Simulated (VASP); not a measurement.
# YB6 (Pm-3m) in VASP: further runs

YB6 is run at these levels: PBEsol; tasks: single point, relaxation of cell and atoms.

Everything below comes from runs of VASP 6.6.1. Logs are shortened: lines on timing, memory, paths and dates and some standing lists are left out, and cuts for length are marked.

### 1 The cell of the first run

The structure is cubic, space group Pm-3m (No. 221). The conventional cell has a = 4.076 Å, b = 4.076 Å, c = 4.076 Å, α = 90.00°, β = 90.00°, γ = 90.00°. Within 3.9 Å of Y (site symmetry m-3m) lie 24 B at 2.99 Å. Within 2.2 Å of B (site symmetry 4mm) lie 5 B at 1.62 to 1.74 Å.

### 2 Single point, PBEsol

Input file INCAR:

```
PREC     = Accurate       # precision mode
ENCUT    = 520            # plane-wave cutoff, eV
EDIFF    = 1E-6           # SCF threshold, eV
ISMEAR   = 1              # smearing method
SIGMA    = 0.1            # smearing width, eV
LREAL    = False          # projectors in reciprocal space
LASPH    = True           # aspherical terms in the spheres
NELM     = 60             # most SCF steps
ALGO     = Normal         # electronic algorithm
ISIF     = 2              # what is computed and relaxed
LWAVE    = False          # write WAVECAR
LCHARG   = False          # write CHGCAR
GGA      = PS             # functional
NBANDS   = 24             # bands
```

Input file KPOINTS:

```
regular mesh
0
Gamma
  6 6 6
```

Input file POSCAR:

```
YB6
1.0
    4.0758449086      0.0000000000      0.0000000000
    0.0000000000      4.0758449086      0.0000000000
    0.0000000000      0.0000000000      4.0758449086
Y B
1 6
Direct
    0.0000000000      0.0000000000      0.0000000000
    0.1989383192      0.5000000000      0.5000000000
    0.5000000000      0.1989383192      0.5000000000
    0.8010616808      0.5000000000      0.5000000000
    0.5000000000      0.8010616808      0.5000000000
    0.5000000000      0.5000000000      0.1989383192
    0.5000000000      0.5000000000      0.8010616808
```

Potentials or basis: VASP PAW PBE potentials, release 64 (Y_sv, B).

Launch:

```
$ cat potpaw_PBE.64/Y_sv/POTCAR potpaw_PBE.64/B/POTCAR > POTCAR
$ mpirun -np 1 vasp_std > vasp.out
```

OUTCAR:

```text
PREC = Accurate
   ENCUT = 520
   EDIFF = 1E-6
   ISMEAR = 1
   LREAL = False
   LASPH = True
   NELM = 60
   ISIF = 2
   GGA = PS

 ion  position               nearest neighbor table
   1  0.000  0.000  0.000-   2 2.99   3 2.99   4 2.99   5 2.99   6 2.99   7 2.99   2 2.99   3 2.99
                             4 2.99   5 2.99   2 2.99   4 2.99   6 2.99   7 2.99   2 2.99   4 2.99
   2  0.199  0.500  0.500-   4 1.62   3 1.74   5 1.74   6 1.74   7 1.74   1 2.99   1 2.99   1 2.99
                             1 2.99
   3  0.500  0.199  0.500-   5 1.62   4 1.74   2 1.74   6 1.74   7 1.74   1 2.99   1 2.99   1 2.99
                             1 2.99
   4  0.801  0.500  0.500-   2 1.62   3 1.74   5 1.74   6 1.74   7 1.74   1 2.99   1 2.99   1 2.99
                             1 2.99
   5  0.500  0.801  0.500-   3 1.62   2 1.74   4 1.74   6 1.74   7 1.74   1 2.99   1 2.99   1 2.99
                             1 2.99
   6  0.500  0.500  0.199-   7 1.62   3 1.74   4 1.74   5 1.74   2 1.74   1 2.99   1 2.99   1 2.99
                             1 2.99
   7  0.500  0.500  0.801-   6 1.62   3 1.74   4 1.74   5 1.74   2 1.74   1 2.99   1 2.99   1 2.99
                             1 2.99

  LATTYP: Found a simple cubic cell.
 ALAT       =     4.0758449086

  Lattice vectors:

 A1 = (   4.0758449086,   0.0000000000,   0.0000000000)
 A2 = (   0.0000000000,   4.0758449086,   0.0000000000)
 A3 = (   0.0000000000,   0.0000000000,   4.0758449086)

Analysis of symmetry for initial positions (statically):
=====================================================================
 Subroutine PRICEL returns:
 Original cell was already a primitive cell.

 Routine SETGRP: Setting up the symmetry group for a
 simple cubic supercell.

 Subroutine GETGRP returns: Found 48 space group operations
 (whereof 48 operations were pure point group operations)
 out of a pool of 48 trial point group operations.

The static configuration has the point symmetry O_h .

Analysis of symmetry for dynamics (positions and initial velocities):
=====================================================================
 Subroutine PRICEL returns:
 Original cell was already a primitive cell.

 Routine SETGRP: Setting up the symmetry group for a
 simple cubic supercell.

 Subroutine GETGRP returns: Found 48 space group operations
 (whereof 48 operations were pure point group operations)
 out of a pool of 48 trial point group operations.

The dynamic configuration has the point symmetry O_h .

 Subroutine INISYM returns: Found 48 space group operations
 (whereof 48 operations are pure point group operations),
 and found     1 'primitive' translations

----------------------------------------------------------------------------------------

                                     Primitive cell

  volume of cell :      67.7100

  direct lattice vectors                    reciprocal lattice vectors
     4.075844909  0.000000000  0.000000000     0.245347903  0.000000000  0.000000000
     0.000000000  4.075844909  0.000000000     0.000000000  0.245347903  0.000000000
     0.000000000  0.000000000  4.075844909     0.000000000  0.000000000  0.245347903

  length of vectors
     4.075844909  4.075844909  4.075844909     0.245347903  0.245347903  0.245347903

  position of ions in fractional coordinates (direct lattice)
     0.000000000  0.000000000  0.000000000
     0.198938319  0.500000000  0.500000000
     0.500000000  0.198938319  0.500000000
     0.801061681  0.500000000  0.500000000
     0.500000000  0.801061681  0.500000000
     0.500000000  0.500000000  0.198938319
     0.500000000  0.500000000  0.801061681

  ion indices of the primitive-cell ions
   primitive index   ion index
                 1           1
                 2           2
                 3           3
                 4           4
                 5           5
                 6           6
                 7           7

----------------------------------------------------------------------------------------

 KPOINTS: regular mesh

Automatic generation of k-mesh.
 Grid dimensions read from file:
 generate k-points for:    6    6    6

 Generating k-lattice:

  Cartesian coordinates                     Fractional coordinates (reciprocal lattice)
     0.040891317  0.000000000  0.000000000     0.166666667  0.000000000  0.000000000
     0.000000000  0.040891317  0.000000000     0.000000000  0.166666667  0.000000000
     0.000000000  0.000000000  0.040891317     0.000000000  0.000000000  0.166666667

  Length of vectors
     0.040891317  0.040891317  0.040891317

  Shift w.r.t. Gamma in fractional coordinates (k-lattice)
     0.000000000  0.000000000  0.000000000

 Subroutine IBZKPT returns following result:
 ===========================================

 Found     20 irreducible k-points:

 Following reciprocal coordinates:
            Coordinates               Weight
  0.000000  0.000000  0.000000      1.000000
  0.166667  0.000000  0.000000      6.000000
  0.333333  0.000000  0.000000      6.000000
  0.500000  0.000000  0.000000      3.000000
  0.166667  0.166667  0.000000     12.000000
  0.333333  0.166667  0.000000     24.000000
[... 12 lines left out ...]
  0.500000  0.500000  0.333333      6.000000
  0.500000  0.500000  0.500000      1.000000
   k-points           NKPTS =     20   k-points in BZ     NKDIM =     20   number of bands    NBANDS=     24
   number of dos      NEDOS =    301   number of ions     NIONS =      7
   total plane-waves  NPLWV =  27000
   dimension x,y,z NGX =    30 NGY =   30 NGZ =   30
   dimension x,y,z NGXF=    60 NGYF=   60 NGZF=   60
   ions per type =               1   6
   NGX,Y,Z   is equivalent  to a cutoff of  12.24, 12.24, 12.24 a.u.
   NGXF,Y,Z  is equivalent  to a cutoff of  24.47, 24.47, 24.47 a.u.
 SYSTEM =  unknown system
   PREC   = accura    normal or accurate (medium, high low for compatibility)
   ISTART =      0    job   : 0-new  1-cont  2-samecut
   ICHARG =      2    charge: 1-file 2-atom 10-const
   ISPIN  =      1    spin polarized calculation?
   LNONCOLLINEAR =      F non collinear calculations
   LSORBIT =      F    spin-orbit coupling
   LASPH  =      T    aspherical Exc in radial PAW
   ENCUT  =  520.0 eV  38.22 Ry    6.18 a.u.   7.58  7.58  7.58*2*pi/ulx,y,z
   NELM   =     60;   NELMIN=  2; NELMDL= -5     # of ELM steps
   EDIFF  = 0.1E-05   stopping-criterion for ELM
   LREAL  =      F    real-space projection
[... 7 lines left out ...]
   TEBEG  =    0.0;   TEEND  =   0.0 temperature during run
   PSTRESS=    0.0 pullay stress
   NELECT =      29.0000    total number of electrons
   NUPDOWN=      -1.0000    fix difference up-down
   EMIN   =  10.00;   EMAX   =-10.00  energy-range for DOS
   EFERMI =   0.00;   METHOD = LEGACY
   ISMEAR =     1;   SIGMA  =   0.10  broadening in eV -4-tet -1-fermi 0-gaus
   EFERMI_NEDOS =   21; number of points for ismear=-14 and -15
   IALGO  =     38    algorithm
   IMIX   =      4    mixing-type and parameters
     AMIX     =   0.40;   BMIX     =  1.00
     AMIX_MAG =   1.60;   BMIX_MAG =  1.00
  volume/ion in A,a.u.               =       9.67        65.28
  Fermi-wavevector in a.u.,A,eV,Ry     =   1.234023  2.331965 20.719118  1.522812
  Thomas-Fermi vector in A             =   2.368730
   LORBIT       =      0    0 simple, 1 ext, 2 COOP (PROOUT), +10 PAW based schemes
   GGA     = PS    functional components
   LHFCALC =     F    Hartree Fock is set to
   AEXX    =    0.0000 exact exchange contribution
   IVDW    =     0    specifies the selected vdW correction
   LEPSILON=     F    determine dielectric tensor
   LRPA    =     F    only Hartree local field effects (RPA)
 non-spin polarized calculation
 Methfessel and Paxton  Order N= 1 SIGMA  =   0.10
  energy-cutoff  :      520.00
  volume of cell :       67.71
 maximum number of plane-waves:      1856
   NGX = 15   NGY = 15   NGZ = 15

 number of electron      28.9999997 magnetization

 Free energy of the ion-electron system (eV)
  ---------------------------------------------------
  ext. energy  EPLUGINS =         0.00000000
  ---------------------------------------------------
  free energy    TOTEN  =       -51.84478675 eV

  energy without entropy =      -51.84571881  energy(sigma->0) =      -51.84509743

 E-fermi :   6.5880     XC(G=0): -11.3401

 val. band max:        6.5527959151   @ k =   0.1667   0.1667   0.0000
 cond. band min:       6.6899480494   @ k =   0.1667   0.1667   0.0000
 fundamental gap:      0.1371521342
 Fermi energy:         6.5880392091

 k-point     1 :       0.0000    0.0000    0.0000
  band No.  band energies     occupation
      1     -37.4791      2.00000
      2     -17.4333      2.00000
      3     -17.4333      2.00000
      4     -17.4333      2.00000
      5      -9.5858      2.00000
      6      -2.1103      2.00000
[... 16 lines left out ...]
     23      10.9900      0.00000
     24      12.6775      0.00000

 k-point     2 :       0.1667    0.0000    0.0000
  band No.  band energies     occupation
      1     -37.4779      2.00000
      2     -17.4638      2.00000
      3     -17.4299      2.00000
      4     -17.4299      2.00000
      5      -9.4759      2.00000
      6      -3.1417      2.00000
[... 16 lines left out ...]
     23      10.2650      0.00000
     24      13.4676      0.00000

 k-point     3 :       0.3333    0.0000    0.0000
  band No.  band energies     occupation
      1     -37.4757      2.00000
      2     -17.5237      2.00000
      3     -17.4230      2.00000
      4     -17.4230      2.00000
      5      -9.2302      2.00000
      6      -4.2581      2.00000
[... 16 lines left out ...]
     23      11.3078      0.00000
     24      13.3535      0.00000

 k-point     4 :       0.5000    0.0000    0.0000
  band No.  band energies     occupation
      1     -37.4746      2.00000
      2     -17.5532      2.00000
      3     -17.4195      2.00000
      4     -17.4195      2.00000
      5      -9.0895      2.00000
      6      -4.6998      2.00000
[... 16 lines left out ...]
     23      12.1195      0.00000
     24      12.1195      0.00000

 k-point     5 :       0.1667    0.1667    0.0000
  band No.  band energies     occupation
      1     -37.4768      2.00000
      2     -17.4621      2.00000
      3     -17.4572      2.00000
      4     -17.4265      2.00000
      5      -9.3801      2.00000
      6      -3.2499      2.00000
[... 16 lines left out ...]
     23      10.8988      0.00000
     24      12.4515      0.00000

 k-point     6 :       0.3333    0.1667    0.0000
  band No.  band energies     occupation
      1     -37.4746      2.00000
      2     -17.5183      2.00000
      3     -17.4512      2.00000
      4     -17.4197      2.00000
      5      -9.1686      2.00000
      6      -4.1068      2.00000
[... 16 lines left out ...]
     23      11.7733      0.00000
     24      13.2585      0.00000
[... 271 lines left out ...]
 k-point    17 :       0.3333    0.3333    0.3333
  band No.  band energies     occupation
      1     -37.4692      2.00000
      2     -17.4964      2.00000
      3     -17.4911      2.00000
      4     -17.4911      2.00000
      5      -8.8407      2.00000
      6      -3.4800      2.00000
[... 16 lines left out ...]
     23      12.3444      0.00000
     24      13.2980      0.00000

 k-point    18 :       0.5000    0.3333    0.3333
  band No.  band energies     occupation
      1     -37.4681      2.00000
      2     -17.5190      2.00000
      3     -17.4896      2.00000
      4     -17.4865      2.00000
      5      -8.7669      2.00000
      6      -3.8011      2.00000
[... 16 lines left out ...]
     23      12.0093      0.00000
     24      12.8343      0.00000

 k-point    19 :       0.5000    0.5000    0.3333
  band No.  band energies     occupation
      1     -37.4670      2.00000
      2     -17.5137      2.00000
      3     -17.5137      2.00000
      4     -17.4835      2.00000
      5      -8.6923      2.00000
      6      -3.7078      2.00000
[... 16 lines left out ...]
     23      12.0374      0.00000
     24      13.2270      0.00000

 k-point    20 :       0.5000    0.5000    0.5000
  band No.  band energies     occupation
      1     -37.4659      2.00000
      2     -17.5088      2.00000
      3     -17.5088      2.00000
      4     -17.5088      2.00000
      5      -8.6059      2.00000
      6      -3.6887      2.00000
[... 16 lines left out ...]
     23      12.8821      0.00000
     24      12.8821      0.00000

------------------------ aborting loop because EDIFF is reached ----------------------------------------

  FORCE on cell =-STRESS in cart. coord.  units (eV):
  Direction    XX          YY          ZZ          XY          YZ          ZX
  --------------------------------------------------------------------------------------
  -------------------------------------------------------------------------------------
  Total        0.0975976      0.0975976      0.0975976      0.0000000     -0.0000000      0.0000000
  in kB        2.3093868      2.3093868      2.3093868      0.0000000     -0.0000000      0.0000000
  external PRESSURE =       2.3093868 kB  Pullay stress =       0.0000000 kB

 VOLUME and BASIS-vectors are now :
 -----------------------------------------------------------------------------
  energy-cutoff  :      520.00
  volume of cell :       67.71
      direct lattice vectors                 reciprocal lattice vectors
     4.075844909  0.000000000  0.000000000     0.245347903  0.000000000  0.000000000
     0.000000000  4.075844909  0.000000000     0.000000000  0.245347903  0.000000000
     0.000000000  0.000000000  4.075844909     0.000000000  0.000000000  0.245347903

 POSITION                                       TOTAL-FORCE (eV/Angst)
 -----------------------------------------------------------------------------------
      0.00000      0.00000      0.00000         0.000000      0.000000     -0.000000
      0.81084      2.03792      2.03792        -0.041324      0.000000     -0.000000
      2.03792      0.81084      2.03792         0.000000     -0.041324     -0.000000
      3.26500      2.03792      2.03792         0.041324     -0.000000     -0.000000
      2.03792      3.26500      2.03792         0.000000      0.041324     -0.000000
      2.03792      2.03792      0.81084         0.000000      0.000000     -0.041324
      2.03792      2.03792      3.26500         0.000000     -0.000000      0.041324
 -----------------------------------------------------------------------------------
    total drift:                               -0.000000      0.000000      0.000000

  FREE ENERGIE OF THE ION-ELECTRON SYSTEM (eV)
  ---------------------------------------------------
  free  energy   TOTEN  =       -51.8447867477 eV

  energy  without entropy=      -51.8457188075  energy(sigma->0) =      -51.84509743
```

Wall time 29 s (1 thread of Intel Xeon Platinum 8488C (Sapphire Rapids), shared host); peak memory 0.19 GiB.

What came out:

- Free energy: -51.8448 eV
- Pressure: 0.2 GPa
- Largest force: 0.041 eV/Å

Forces on the atoms (eV/Å):
```
Y    0.000  0.000  0.000
B   -0.041  0.000  0.000
B    0.000 -0.041  0.000
B    0.041  0.000  0.000
B    0.000  0.041  0.000
B    0.000  0.000 -0.041
B    0.000  0.000  0.041
```

Levels at points of the mesh, in eV from the Fermi level:
```
           k point  band 10  band 11  band 12  band 13  band 14  band 15  band 16  band 17  band 18  band 19
(0.00, 0.00, 0.00)    -7.13    -7.13    -2.04    -2.04    -2.04     0.98     0.98     1.06     1.06     1.06
(0.50, 0.00, 0.00)    -6.54    -3.97    -3.97    -3.41    -2.70    -1.37     1.17     1.17     1.48     2.10
(0.50, 0.50, 0.00)    -6.87    -4.69    -4.69    -3.04    -3.04     1.50     1.50     1.85     2.31     2.57
(0.50, 0.50, 0.50)    -5.99    -5.99    -2.58    -2.58    -2.58     2.58     2.84     2.84     3.16     3.16
```

Caveat: the PAW data sets were made with another functional, which shifts forces and pressure a little.

### 3 Relaxation of cell and atoms, PBEsol

This run uses another cell than the first one, of 9.94 Å³/atom, 1.028 times its volume.

Input file INCAR:

```
PREC = Accurate
ENCUT = 600
EDIFF = 1E-7
ISMEAR = 1
SIGMA = 0.1
LREAL = F
LASPH = T
NELM = 80
ALGO = Normal
ISIF = 3
LWAVE = F
LCHARG = F
GGA = PS
IBRION = 2
NSW = 50
EDIFFG = -0.01
```

KPOINTS is that of step 2.

Input file POSCAR:

```
YB6
1.0
    4.1130000000      0.0000000000      0.0000000000
    0.0000000000      4.1130000000      0.0000000000
    0.0000000000      0.0000000000      4.1130000000
Y B
1 6
Direct
    0.0000000000      0.0000000000      0.0000000000
    0.2070000000      0.5000000000      0.5000000000
    0.5000000000      0.2070000000      0.5000000000
    0.7930000000      0.5000000000      0.5000000000
    0.5000000000      0.7930000000      0.5000000000
    0.5000000000      0.5000000000      0.2070000000
    0.5000000000      0.5000000000      0.7930000000
```

Potentials or basis: VASP PAW PBE potentials, release 64 (Y_sv, B).

Launch:

```
$ cat potpaw_PBE.64/Y_sv/POTCAR potpaw_PBE.64/B/POTCAR > POTCAR
$ mpirun -np 1 vasp_std > vasp.out
```

Wall time 2.7 min (1 thread of Intel Xeon Platinum 8488C (Sapphire Rapids), shared host); peak memory 0.23 GiB.

The run converged. Its results:

* Free energy: -51.8521 eV
* Relaxed volume: 9.68 Å³/atom
* Relaxed cell: a = 4.077 Å, b = 4.077 Å, c = 4.077 Å, α = 90.00°, β = 90.00°, γ = 90.00°
* Space group after relaxing (to 0.05 Å): Pm-3m (No. 221)
* Energy gained by relaxing: 34.6 meV/atom
* Ionic steps: 8
* Pressure after relaxing: 0.0 GPa

The path:
```tsv
step	energy change (eV)	largest force (eV/Å)	pressure (GPa)	volume (Å³)
1	0.0000	2.2288	-1.73	69.58
2	1.0104	5.8975	-0.13	68.51
3	-0.2251	0.0826	-3.70	69.24
4	-0.2252	0.0344	-3.69	69.24
5	-0.2400	0.0583	1.32	67.26
6	-0.2422	0.0508	-0.04	67.78
7	-0.2419	0.1001	0.09	67.77
8	-0.2423	0.0001	0.00	67.77
```

Final structure:
```
Y B
1.0
     4.07713    0.00000    0.00000
     0.00000    4.07713    0.00000
     0.00000    0.00000    4.07713
Y B
1 6
Direct
  0.00000 0.00000 0.00000
  0.19881 0.50000 0.50000
  0.50000 0.19881 0.50000
  0.80119 0.50000 0.50000
  0.50000 0.80119 0.50000
  0.50000 0.50000 0.19881
  0.50000 0.50000 0.80119
```

Levels at points of the mesh, in eV from the Fermi level:
| k point | band 12 | band 13 | band 14 | band 15 | band 16 | band 17 |
| --- | --- | --- | --- | --- | --- | --- |
| (0.00, 0.00, 0.00) | -2.03 | -2.03 | -2.03 | 0.98 | 0.98 | 1.06 |
| (0.50, 0.00, 0.00) | -3.97 | -3.41 | -2.70 | -1.37 | 1.17 | 1.17 |
| (0.50, 0.50, 0.00) | -4.68 | -3.04 | -3.04 | 1.49 | 1.49 | 1.85 |
| (0.50, 0.50, 0.50) | -2.58 | -2.58 | -2.58 | 2.57 | 2.83 | 2.83 |

Caveat: the PAW data sets were made with another functional, which shifts forces and pressure a little.
